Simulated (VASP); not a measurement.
# Co3W (Pm-3m) in VASP: further runs

Runs on Co3W. Level: r2SCAN. Tasks: single point.

All numbers are computed with VASP 6.6.1; they aren't measurements. Logs are shortened: lines on timing, memory, paths and dates and some standing lists are left out, and cuts for length are marked.

## (1) The cell of the first run

The structure is cubic, space group Pm-3m (No. 221). Conventional cell: a = 3.680 Å, b = 3.680 Å, c = 3.680 Å, α = 90.00°, β = 90.00°, γ = 90.00°. Within 3.4 Å of Co (site symmetry 4/mmm) lie 8 Co at 2.60 Å and 4 W at 2.60 Å. Within 3.4 Å of W (site symmetry m-3m) lie 12 Co at 2.60 Å.

## (2) Single point, r2SCAN, collinear spin, ferrimagnetic start (12.46 Å³/atom)

Input file POSCAR:

```
Co3W
1.0
    3.6797302175      0.0000000000      0.0000000000
    0.0000000000      3.6797302175      0.0000000000
    0.0000000000      0.0000000000      3.6797302175
Co W
3 1
Direct
    0.5000000000      0.5000000000      0.0000000000
    0.5000000000      0.0000000000      0.5000000000
    0.0000000000      0.5000000000      0.5000000000
    0.0000000000      0.0000000000      0.0000000000
```

Input file INCAR.step1:

```
SYSTEM = Co3W
  ALGO = Normal
  EDIFF = 1E-5
  ENCUT = 660
  GGA = PE
  GGA_COMPAT = .FALSE.
  ISMEAR = 0
  ISPIN = 2
  LASPH = .TRUE.
  LCHARG = .FALSE.
  LMAXMIX = 4
  LREAL = .FALSE.
  LWAVE = .TRUE.
  MAGMOM = -0.53 -0.53 -0.53 0.2
  NBANDS = 32
  NELM = 200
  PREC = Accurate
  SIGMA = 0.1
```

Input file INCAR.step2:

```
SYSTEM = Co3W
  ALGO = Normal
  EDIFF = 1E-6
  ENCUT = 660
  GGA_COMPAT = .FALSE.
  ISIF = 2
  ISMEAR = 0
  ISPIN = 2
  ISTART = 1
  LASPH = .TRUE.
  LCHARG = .TRUE.
  LELF = .TRUE.
  LMAXMIX = 4
  LMIXTAU = .TRUE.
  LORBIT = 11
  LREAL = .FALSE.
  LVHAR = .TRUE.
  LWAVE = .FALSE.
  MAGMOM = -0.53 -0.53 -0.53 0.2
  METAGGA = R2SCAN
  NBANDS = 32
  NELM = 200
  PREC = Accurate
  SIGMA = 0.1
```

Input file KPOINTS:

```
k-points
0
G
  12 12 12
  0 0 0
```

Potentials or basis: VASP PAW PBE potentials, release 64 (Co, W_sv).

The run is started by

```
cat potpaw_PBE.64/Co/POTCAR potpaw_PBE.64/W_sv/POTCAR > POTCAR
cp INCAR.step1 INCAR
mpirun -np 1 vasp_std > vasp.out
cp INCAR.step2 INCAR
mpirun -np 1 vasp_std > vasp.out
```

OUTCAR:

```text
SYSTEM = Co3W
   EDIFF = 1E-6
   ENCUT = 660
   ISIF = 2
   ISMEAR = 0
   ISPIN = 2
   ISTART = 1
   LASPH = .TRUE.
   LORBIT = 11
   LREAL = .FALSE.
   METAGGA = R2SCAN
   NELM = 200
   PREC = Accurate

 ion  position               nearest neighbor table
   1  0.500  0.500  0.000-   2 2.60   3 2.60   4 2.60   2 2.60   3 2.60   2 2.60   4 2.60   2 2.60
                             3 2.60   4 2.60   3 2.60   4 2.60
   2  0.500  0.000  0.500-   1 2.60   3 2.60   4 2.60   1 2.60   4 2.60   1 2.60   3 2.60   1 2.60
                             3 2.60   4 2.60   4 2.60   3 2.60
   3  0.000  0.500  0.500-   1 2.60   2 2.60   4 2.60   1 2.60   4 2.60   2 2.60   4 2.60   4 2.60
                             1 2.60   2 2.60   1 2.60   2 2.60
   4  0.000  0.000  0.000-   1 2.60   2 2.60   3 2.60   2 2.60   3 2.60   1 2.60   3 2.60   3 2.60
                             1 2.60   2 2.60   2 2.60   1 2.60

  LATTYP: Found a simple cubic cell.
 ALAT       =     3.6797302175

  Lattice vectors:

 A1 = (   3.6797302175,   0.0000000000,   0.0000000000)
 A2 = (   0.0000000000,   3.6797302175,   0.0000000000)
 A3 = (   0.0000000000,   0.0000000000,   3.6797302175)

Analysis of symmetry for initial positions (statically):
=====================================================================
 Subroutine PRICEL returns:
 Original cell was already a primitive cell.

 Routine SETGRP: Setting up the symmetry group for a
 simple cubic supercell.

 Subroutine GETGRP returns: Found 48 space group operations
 (whereof 48 operations were pure point group operations)
 out of a pool of 48 trial point group operations.

The static configuration has the point symmetry O_h .

Analysis of symmetry for dynamics (positions and initial velocities):
=====================================================================
 Subroutine PRICEL returns:
 Original cell was already a primitive cell.

 Routine SETGRP: Setting up the symmetry group for a
 simple cubic supercell.

 Subroutine GETGRP returns: Found 48 space group operations
 (whereof 48 operations were pure point group operations)
 out of a pool of 48 trial point group operations.

The dynamic configuration has the point symmetry O_h .

Analysis of structural, dynamic, and magnetic symmetry:
=====================================================================
 Subroutine PRICEL returns:
 Original cell was already a primitive cell.

 Routine SETGRP: Setting up the symmetry group for a
 simple cubic supercell.

 Subroutine GETGRP returns: Found 48 space group operations
 (whereof 48 operations were pure point group operations)
 out of a pool of 48 trial point group operations.

[... 133 lines left out ...]
   LEPSILON=     F    determine dielectric tensor
   LRPA    =     F    only Hartree local field effects (RPA)
 spin polarized calculation
 Gauss-broadening in eV      SIGMA  =   0.10
  energy-cutoff  :      660.00
  volume of cell :       49.83
 maximum number of plane-waves:      1936
 NGX is ok and might be reduce to    32
   NGX = 15   NGY = 15   NGZ = 15

 number of electron      41.0000013 magnetization      -1.1452360

 Free energy of the ion-electron system (eV)
  ---------------------------------------------------
  ext. energy  EPLUGINS =         0.00000000
  ---------------------------------------------------
  free energy    TOTEN  =       -90.15588783 eV

  energy without entropy =      -90.14861996  energy(sigma->0) =      -90.15225389

 E-fermi :  10.1946     XC(G=0): -14.5436

 val. band max:       10.1916519537   @ k =   0.4167   0.4167   0.0000
 cond. band min:      10.1972712459   @ k =   0.5000   0.5000   0.0833
 fundamental gap:      0.0056192923
 Fermi energy:        10.1946348745

 spin component 1

 k-point     1 :       0.0000    0.0000    0.0000
  band No.  band energies     occupation
      1     -66.6250      1.00000
      2     -30.1263      1.00000
      3     -30.1263      1.00000
      4     -30.1263      1.00000
      5       0.4565      1.00000
      6       4.5251      1.00000
[... 829 lines left out ...]
     31      22.1181      0.00000
     32      22.2423      0.00000

 [... further k-points ...]

 spin component 2

 k-point     1 :       0.0000    0.0000    0.0000
  band No.  band energies     occupation
      1     -66.4654      1.00000
      2     -29.9119      1.00000
      3     -29.9119      1.00000
      4     -29.9119      1.00000
      5       0.7657      1.00000
      6       4.5103      1.00000
[... 829 lines left out ...]
     31      22.0758      0.00000
     32      22.1733      0.00000

 [... further k-points ...]

------------------------ aborting loop because EDIFF is reached ----------------------------------------

  FORCE on cell =-STRESS in cart. coord.  units (eV):
  Direction    XX          YY          ZZ          XY          YZ          ZX
  --------------------------------------------------------------------------------------
  -------------------------------------------------------------------------------------
  Total       -6.8149762     -6.8149762     -6.8149762     -0.0000000     -0.0000000      0.0000000
  in kB     -219.1426891   -219.1426891   -219.1426891     -0.0000000     -0.0000000      0.0000000
  external PRESSURE =    -219.1426891 kB  Pullay stress =       0.0000000 kB

 VOLUME and BASIS-vectors are now :
 -----------------------------------------------------------------------------
  energy-cutoff  :      660.00
  volume of cell :       49.83
      direct lattice vectors                 reciprocal lattice vectors
     3.679730217  0.000000000  0.000000000     0.271759053  0.000000000  0.000000000
     0.000000000  3.679730217  0.000000000     0.000000000  0.271759053  0.000000000
     0.000000000  0.000000000  3.679730217     0.000000000  0.000000000  0.271759053

 POSITION                                       TOTAL-FORCE (eV/Angst)
 -----------------------------------------------------------------------------------
      1.83987      1.83987      0.00000         0.000000      0.000000      0.000000
      1.83987      0.00000      1.83987         0.000000      0.000000      0.000000
      0.00000      1.83987      1.83987         0.000000      0.000000      0.000000
      0.00000      0.00000      0.00000         0.000000      0.000000      0.000000
 -----------------------------------------------------------------------------------
    total drift:                                0.000000     -0.000000     -0.000000

  FREE ENERGIE OF THE ION-ELECTRON SYSTEM (eV)
  ---------------------------------------------------
  free  energy   TOTEN  =       -90.1558878316 eV

  energy  without entropy=      -90.1486199561  energy(sigma->0) =      -90.15225389

 total charge

# of ion       s       p       d       tot
------------------------------------------
    1        0.494   0.547   7.299   8.340
    2        0.494   0.547   7.299   8.340
    3        0.494   0.547   7.299   8.340
    4        2.414   6.297   3.141  11.852
--------------------------------------------------
tot          3.897   7.937  25.037  36.871

 magnetization (x)

# of ion       s       p       d       tot
------------------------------------------
    1        0.008   0.038  -0.596  -0.550
    2        0.008   0.038  -0.596  -0.550
    3        0.008   0.038  -0.596  -0.550
    4        0.010   0.039   0.264   0.312
--------------------------------------------------
tot          0.034   0.153  -1.524  -1.337
```

OUTCAR.step1:

```text
SYSTEM = Co3W
   EDIFF = 1E-5
   ENCUT = 660
   GGA = PE
   ISMEAR = 0
   ISPIN = 2
[... 1933 lines left out ...]
      1.83987      1.83987      0.00000         0.000000      0.000000      0.000000
      1.83987      0.00000      1.83987         0.000000      0.000000      0.000000
      0.00000      1.83987      1.83987         0.000000      0.000000      0.000000
      0.00000      0.00000      0.00000         0.000000      0.000000      0.000000
 -----------------------------------------------------------------------------------
    total drift:                                0.000000     -0.000000     -0.000000

  FREE ENERGIE OF THE ION-ELECTRON SYSTEM (eV)
  ---------------------------------------------------
  free  energy   TOTEN  =       -34.0899267434 eV

  energy  without entropy=      -34.0809243092  energy(sigma->0) =      -34.08542553
```

Run time: 6.7 min. Hardware: 1 thread of Intel Xeon 6975P-C (Granite Rapids), shared host; peak memory 0.42 GiB.

Results:

```
Free energy                                           : -90.1559 eV
Pressure                                              : -21.9 GPa
Net moment                                            : -1.15 μB per cell
Site moments                                          : Co -0.55; W +0.31 μB
Valence electrons inside the program's atomic spheres : Co 8.34; W 11.85
```

Levels at points of the mesh, in eV from the Fermi level:
Spin up:
```tsv
k point	band 17	band 18	band 19	band 20	band 21	band 22	band 23	band 24
(0.00, 0.00, 0.00)	0.14	0.92	0.92	0.92	1.65	1.65	2.23	2.23
(0.50, 0.00, 0.00)	-0.93	-0.65	-0.65	-0.38	0.21	0.21	0.91	0.92
(0.50, 0.50, 0.00)	-1.26	-1.26	-1.12	-0.86	-0.05	0.76	0.76	0.81
(0.50, 0.50, 0.50)	-0.67	-0.35	-0.35	-0.35	0.54	0.54	0.54	1.57
```
Spin down:
```
           k point  band 19  band 20  band 21  band 22  band 23  band 24
(0.00, 0.00, 0.00)    -0.57    -0.55     1.43     1.43     2.51     2.51
(0.50, 0.00, 0.00)    -1.39    -0.76    -0.56    -0.41    -0.41     0.66
(0.50, 0.50, 0.00)    -1.53    -1.45    -1.41     0.17     0.17     0.98
(0.50, 0.50, 0.50)    -0.65    -0.48    -0.08    -0.08    -0.08     0.89
```

Caveat: the cell stands under tension; the PAW data sets were made with another functional, which shifts forces and pressure a little; spin-orbit coupling is left out, which moves the levels of the heavy elements.

[end of part 1 of 2]
